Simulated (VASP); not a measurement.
# EuIr2 (Fd-3m) in VASP: notebook, part 2 of 2

VASP 6.6.1. The steps go on from the part before.

**3. Single point, LDA, collinear spin, antiferromagnetic start**

File INCAR:

```
PREC     = Accurate       # precision mode
ENCUT    = 520            # plane-wave cutoff, eV
EDIFF    = 1E-6           # SCF threshold, eV
ISMEAR   = 1              # smearing method
SIGMA    = 0.15           # smearing width, eV
LREAL    = F              # projectors in reciprocal space
LASPH    = T              # aspherical terms in the spheres
NELM     = 150            # most SCF steps
ALGO     = Normal         # electronic algorithm
ISIF     = 2              # what is computed and relaxed
LWAVE    = F              # write WAVECAR
LCHARG   = F              # write CHGCAR
ISPIN    = 2              # spin polarisation
MAGMOM   = 7 -7 0 0 0 0   # initial moments
LORBIT   = 11             # projections on sites
LMAXMIX  = 6              # l up to which the mixer works
GGA      = CA             # functional
NBANDS   = 48             # bands
```

File KPOINTS:

```
Automatic mesh
0
Gamma
  6 6 6
```

File POSCAR:

```
EuIr2
1.0
    0.0000000000      3.8170677900      3.8170677900
    3.8170677900      0.0000000000      3.8170677900
    3.8170677900      3.8170677900      0.0000000000
Eu Ir
2 4
Direct
    0.7500000000      0.7500000000      0.7500000000
    0.5000000000      0.5000000000      0.5000000000
    0.1250000000      0.6250000000      0.1250000000
    0.1250000000      0.1250000000      0.6250000000
    0.6250000000      0.1250000000      0.1250000000
    0.1250000000      0.1250000000      0.1250000000
```

Potentials or basis: VASP PAW PBE potentials, release 64 (Eu, Ir).

Launch:

```sh
$ cat potpaw_PBE.64/Eu/POTCAR potpaw_PBE.64/Ir/POTCAR > POTCAR
$ mpirun -np 1 vasp_std > vasp.out
```

OUTCAR:

```text
PREC = Accurate
   ENCUT = 520
   EDIFF = 1E-6
   ISMEAR = 1
   LREAL = F
   LASPH = T
   NELM = 150
   ISIF = 2
   ISPIN = 2
   LORBIT = 11
   GGA = CA

 ion  position               nearest neighbor table
   1  0.750  0.750  0.750-   3 3.16   4 3.16   5 3.16   3 3.16   5 3.16   6 3.16   4 3.16   5 3.16
                             6 3.16   3 3.16   4 3.16   6 3.16   2 3.31   2 3.31   2 3.31   2 3.31
   2  0.500  0.500  0.500-   3 3.16   4 3.16   6 3.16   4 3.16   5 3.16   6 3.16   3 3.16   5 3.16
                             6 3.16   3 3.16   4 3.16   5 3.16   1 3.31   1 3.31   1 3.31   1 3.31
   3  0.125  0.625  0.125-   6 2.70   4 2.70   4 2.70   5 2.70   6 2.70   5 2.70   1 3.16   1 3.16
                             2 3.16   1 3.16   2 3.16   2 3.16
   4  0.125  0.125  0.625-   6 2.70   3 2.70   5 2.70   6 2.70   3 2.70   5 2.70   1 3.16   2 3.16
                             2 3.16   1 3.16   2 3.16   1 3.16
   5  0.625  0.125  0.125-   6 2.70   4 2.70   3 2.70   3 2.70   4 2.70   6 2.70   1 3.16   2 3.16
                             1 3.16   2 3.16   1 3.16   2 3.16
   6  0.125  0.125  0.125-   3 2.70   4 2.70   5 2.70   4 2.70   3 2.70   5 2.70   2 3.16   1 3.16
                             2 3.16   1 3.16   2 3.16   1 3.16

  LATTYP: Found a face centered cubic cell.
 ALAT       =     7.6341355800

  Lattice vectors:

 A1 = (   0.0000000000,   3.8170677900,   3.8170677900)
 A2 = (   3.8170677900,   0.0000000000,   3.8170677900)
 A3 = (   3.8170677900,   3.8170677900,   0.0000000000)

Analysis of symmetry for initial positions (statically):
=====================================================================
 Subroutine PRICEL returns:
 Original cell was already a primitive cell.

 Routine SETGRP: Setting up the symmetry group for a
 face centered cubic supercell.

 Subroutine GETGRP returns: Found 48 space group operations
 (whereof 24 operations were pure point group operations)
 out of a pool of 48 trial point group operations.

The static configuration has the point symmetry T_d .
 The point group associated with its full space group is O_h .

Analysis of symmetry for dynamics (positions and initial velocities):
=====================================================================
 Subroutine PRICEL returns:
 Original cell was already a primitive cell.

 Routine SETGRP: Setting up the symmetry group for a
 face centered cubic supercell.

 Subroutine GETGRP returns: Found 48 space group operations
 (whereof 24 operations were pure point group operations)
 out of a pool of 48 trial point group operations.

The dynamic configuration has the point symmetry T_d .
 The point group associated with its full space group is O_h .

Analysis of structural, dynamic, and magnetic symmetry:
=====================================================================
 Subroutine PRICEL returns:
 Original cell was already a primitive cell.

 Routine SETGRP: Setting up the symmetry group for a
 face centered cubic supercell.

 Subroutine GETGRP returns: Found 48 space group operations
 (whereof 24 operations were pure point group operations)
 out of a pool of 48 trial point group operations.

The overall configuration has the point symmetry T_d .
 The point group associated with its full space group is O_h .

[... 106 lines left out ...]
   TEBEG  =    0.0;   TEEND  =   0.0 temperature during run
   PSTRESS=    0.0 pullay stress
   NELECT =      70.0000    total number of electrons
   NUPDOWN=      -1.0000    fix difference up-down
   EMIN   =  10.00;   EMAX   =-10.00  energy-range for DOS
   EFERMI =   0.00;   METHOD = LEGACY
   ISMEAR =     1;   SIGMA  =   0.15  broadening in eV -4-tet -1-fermi 0-gaus
   EFERMI_NEDOS =   21; number of points for ismear=-14 and -15
   IALGO  =     38    algorithm
   IMIX   =      4    mixing-type and parameters
     AMIX     =   0.40;   BMIX     =  1.00
     AMIX_MAG =   1.60;   BMIX_MAG =  1.00
  volume/ion in A,a.u.               =      18.54       125.10
  Fermi-wavevector in a.u.,A,eV,Ry     =   1.402925  2.651143 26.778949  1.968197
  Thomas-Fermi vector in A             =   2.525638
   LORBIT       =     11    0 simple, 1 ext, 2 COOP (PROOUT), +10 PAW based schemes
   GGA     = CA    functional components
   LHFCALC =     F    Hartree Fock is set to
   AEXX    =    0.0000 exact exchange contribution
   IVDW    =     0    specifies the selected vdW correction
   LEPSILON=     F    determine dielectric tensor
   LRPA    =     F    only Hartree local field effects (RPA)
 spin polarized calculation
 Methfessel and Paxton  Order N= 1 SIGMA  =   0.15
  energy-cutoff  :      520.00
  volume of cell :      111.23
 maximum number of plane-waves:      3024
   NGX = 21   NGY = 21   NGZ = 21

 number of electron      69.9999993 magnetization      -0.0000000

 number of electron      69.9999993 magnetization       0.0000000

 Free energy of the ion-electron system (eV)
  ---------------------------------------------------
  ext. energy  EPLUGINS =         0.00000000
  ---------------------------------------------------
  free energy    TOTEN  =       -67.60260904 eV

  energy without entropy =      -67.60874476  energy(sigma->0) =      -67.60465428

 E-fermi :   6.1300     XC(G=0): -12.7202

 val. band max:        6.1296195093   @ k =   0.1667   0.1667   0.0000
 cond. band min:       6.1388514761   @ k =   0.5000   0.0000   0.0000
 fundamental gap:      0.0092319667
 Fermi energy:         6.1300219988

 spin component 1

 k-point     1 :       0.0000    0.0000    0.0000
  band No.  band energies     occupation
      1     -34.4397      1.00000
      2     -31.7674      1.00000
      3     -13.3981      1.00000
      4     -13.3981      1.00000
      5     -13.3981      1.00000
      6     -11.3852      1.00000
[... 789 lines left out ...]
     46      10.1883      0.00000
     47      10.2603      0.00000
 Fermi energy:         6.1300219988

 spin component 2

 k-point     1 :       0.0000    0.0000    0.0000
  band No.  band energies     occupation
      1     -34.4397      1.00000
      2     -31.7674      1.00000
      3     -13.3981      1.00000
      4     -13.3981      1.00000
      5     -13.3981      1.00000
      6     -11.3852      1.00000
[... 789 lines left out ...]
     46      10.1882      0.00000
     47      10.2654      0.00000
 [bands above 47 left out]

------------------------ aborting loop because EDIFF is reached ----------------------------------------

  FORCE on cell =-STRESS in cart. coord.  units (eV):
  Direction    XX          YY          ZZ          XY          YZ          ZX
  --------------------------------------------------------------------------------------
  -------------------------------------------------------------------------------------
  Total       -6.0771758     -6.0771758     -6.0771758      0.0000000     -0.0000000      0.0000000
  in kB      -87.5372242    -87.5372242    -87.5372242      0.0000000     -0.0000000      0.0000000
  external PRESSURE =     -87.5372242 kB  Pullay stress =       0.0000000 kB

 VOLUME and BASIS-vectors are now :
 -----------------------------------------------------------------------------
  energy-cutoff  :      520.00
  volume of cell :      111.23
      direct lattice vectors                 reciprocal lattice vectors
     0.000000000  3.817067790  3.817067790    -0.130990600  0.130990600  0.130990600
     3.817067790  0.000000000  3.817067790     0.130990600 -0.130990600  0.130990600
     3.817067790  3.817067790  0.000000000     0.130990600  0.130990600 -0.130990600

 POSITION                                       TOTAL-FORCE (eV/Angst)
 -----------------------------------------------------------------------------------
      5.72560      5.72560      5.72560        -0.000000     -0.000000      0.000000
      3.81707      3.81707      3.81707         0.000000     -0.000000     -0.000000
      2.86280      0.95427      2.86280         0.000000      0.000000     -0.000000
      2.86280      2.86280      0.95427         0.000000      0.000000     -0.000000
      0.95427      2.86280      2.86280         0.000000      0.000000     -0.000000
      0.95427      0.95427      0.95427         0.000000      0.000000     -0.000000
 -----------------------------------------------------------------------------------
    total drift:                               -0.000000     -0.000000      0.000000

  FREE ENERGIE OF THE ION-ELECTRON SYSTEM (eV)
  ---------------------------------------------------
  free  energy   TOTEN  =       -67.6026090436 eV

  energy  without entropy=      -67.6087447572  energy(sigma->0) =      -67.60465428

 total charge

# of ion       s       p       d       f       tot
--------------------------------------------------
    1        2.055   5.689   0.523   6.450  14.716
    2        2.055   5.689   0.523   6.450  14.716
    3        0.724   0.533   7.026   0.000   8.284
    4        0.724   0.533   7.026   0.000   8.284
    5        0.724   0.533   7.026   0.000   8.284
    6        0.724   0.533   7.026   0.000   8.284
--------------------------------------------------
tot          7.005  13.510  29.151  12.899  62.566

 magnetization (x)

# of ion       s       p       d       f       tot
--------------------------------------------------
    1       -0.005  -0.079   0.071   6.366   6.353
    2        0.005   0.079  -0.071  -6.366  -6.353
    3        0.000   0.000   0.000   0.000   0.000
    4        0.000   0.000   0.000   0.000   0.000
    5        0.000   0.000   0.000   0.000   0.000
    6        0.000   0.000   0.000   0.000   0.000
--------------------------------------------------
tot          0.000   0.000  -0.000  -0.000  -0.000
```

Run time: 3.8 min. Hardware: 1 thread of Intel Xeon 6975P-C (Granite Rapids), shared host; peak memory 0.31 GiB.

Results:

```
Free energy                                           : -67.6026 eV
Pressure                                              : -8.8 GPa
Band gap on the k mesh                                : zero (filled and empty bands overlap)
Net moment                                            : 0.00 μB per cell
Site moments                                          : Eu +6.35, -6.35; Ir +0.00 μB
Valence electrons inside the program's atomic spheres : Eu 14.72; Ir 8.28
```

Caveat: the cell stands under tension; the antiferromagnetic order is the one typed at the start, and another may lie lower; the PAW data sets were made with another functional, which shifts forces and pressure a little; spin-orbit coupling is left out, which moves the levels of the heavy elements; semilocal functionals describe open f shells poorly, which spoils levels, moments and volumes.

**4. Single point, LDA, collinear spin, antiferromagnetic start**

File INCAR:

```
SYSTEM = EuIr2
PREC     = Accurate       ! precision mode
ENCUT    = 520            ! plane-wave cutoff, eV
EDIFF    = 1E-6           ! SCF threshold, eV
ISMEAR   = 1              ! smearing method
SIGMA    = 0.1            ! smearing width, eV
LREAL    = .FALSE.        ! projectors in reciprocal space
LASPH    = .TRUE.         ! aspherical terms in the spheres
NELM     = 150            ! most SCF steps
ALGO     = Normal         ! electronic algorithm
ISIF     = 2              ! what is computed and relaxed
LWAVE    = .FALSE.        ! write WAVECAR
LCHARG   = .TRUE.         ! write CHGCAR
ISPIN    = 2              ! spin polarisation
MAGMOM   = 7 -7 0 0 0 0   ! initial moments
LORBIT   = 11             ! projections on sites
LMAXMIX  = 6              ! l up to which the mixer works
GGA      = CA             ! functional
LELF     = .TRUE.         ! ELF
LVHAR    = .TRUE.       
NBANDS   = 48             ! bands
```

File KPOINTS:

```
Automatic mesh
0
G
  6 6 6
  0 0 0
```

POSCAR is that of step 3.

Launch:

```sh
$ cat potpaw_PBE.64/Eu/POTCAR potpaw_PBE.64/Ir/POTCAR > POTCAR
$ mpirun -np 1 vasp_std > vasp.out
```

Wall time 4.1 min (1 thread of Intel Xeon 6975P-C (Granite Rapids), shared host); peak memory 0.31 GiB.

Results (log left out):

```yaml
Free_energy: -67.6037 eV
Pressure: -8.7 GPa
Band_gap_on_the_k_mesh: zero (filled and empty bands overlap)
Net_moment: 0.00 μB per cell
Site_moments: Eu +6.36, -6.36; Ir +0.00 μB
Valence_electrons_inside_the_program's_atomic_spheres: Eu 14.72; Ir 8.28
```

Levels at points of the mesh, in eV from the Fermi level:
Spin up:
| k point | band 33 | band 34 | band 35 | band 36 | band 37 | band 38 |
| --- | --- | --- | --- | --- | --- | --- |
| (0.00, 0.00, 0.00) | -0.11 | -0.06 | -0.06 | 0.91 | 0.91 | 0.91 |
| (0.50, 0.00, 0.00) | -0.21 | 0.02 | 0.02 | 0.02 | 1.62 | 1.80 |
| (0.50, 0.50, 0.00) | -0.21 | -0.21 | -0.20 | -0.06 | -0.06 | 1.25 |
Spin down:
```tsv
k point	band 31	band 32	band 33	band 34	band 35	band 36	band 37	band 38	band 39	band 40
(0.00, 0.00, 0.00)	-0.11	-0.11	-0.11	-0.06	-0.06	0.91	0.91	0.91	1.23	2.22
(0.50, 0.00, 0.00)	-0.26	-0.21	-0.21	0.02	0.02	0.02	1.62	1.80	1.80	2.22
(0.50, 0.50, 0.00)	-0.27	-0.27	-0.21	-0.21	-0.20	-0.06	-0.06	1.25	1.36	3.21
```

Caveat: the cell stands under tension; the antiferromagnetic order is the one typed at the start, and another may lie lower; the PAW data sets were made with another functional, which shifts forces and pressure a little; spin-orbit coupling is left out, which moves the levels of the heavy elements; semilocal functionals describe open f shells poorly, which spoils levels, moments and volumes. The state reached can hang on the start; a lower one may exist.

**5. The runs side by side**

| smearing | gap on the mesh (eV) | pressure (GPa) | moment (μB) |
| --- | --- | --- | --- |
| methfessel-paxton 0.25 eV | none | -8.8 | 0.00 |
| methfessel-paxton 0.15 eV | none | -8.8 | 0.00 |
| methfessel-paxton 0.1 eV | none | -8.7 | 0.00 |

Alike in all rows: task single point; level LDA; potentials or basis VASP PAW PBE potentials, release 64 (Eu, Ir); spin collinear, antiferromagnetic start; cell as given; k mesh 6 × 6 × 6; cutoff (eV) 520.

Caveats: the cell stands under tension; the antiferromagnetic order is the one typed at the start, and another may lie lower; the PAW data sets were made with another functional, which shifts forces and pressure a little; spin-orbit coupling is left out, which moves the levels of the heavy elements; semilocal functionals describe open f shells poorly, which spoils levels, moments and volumes.

Absolute energies hang on the potentials; compare differences alone.
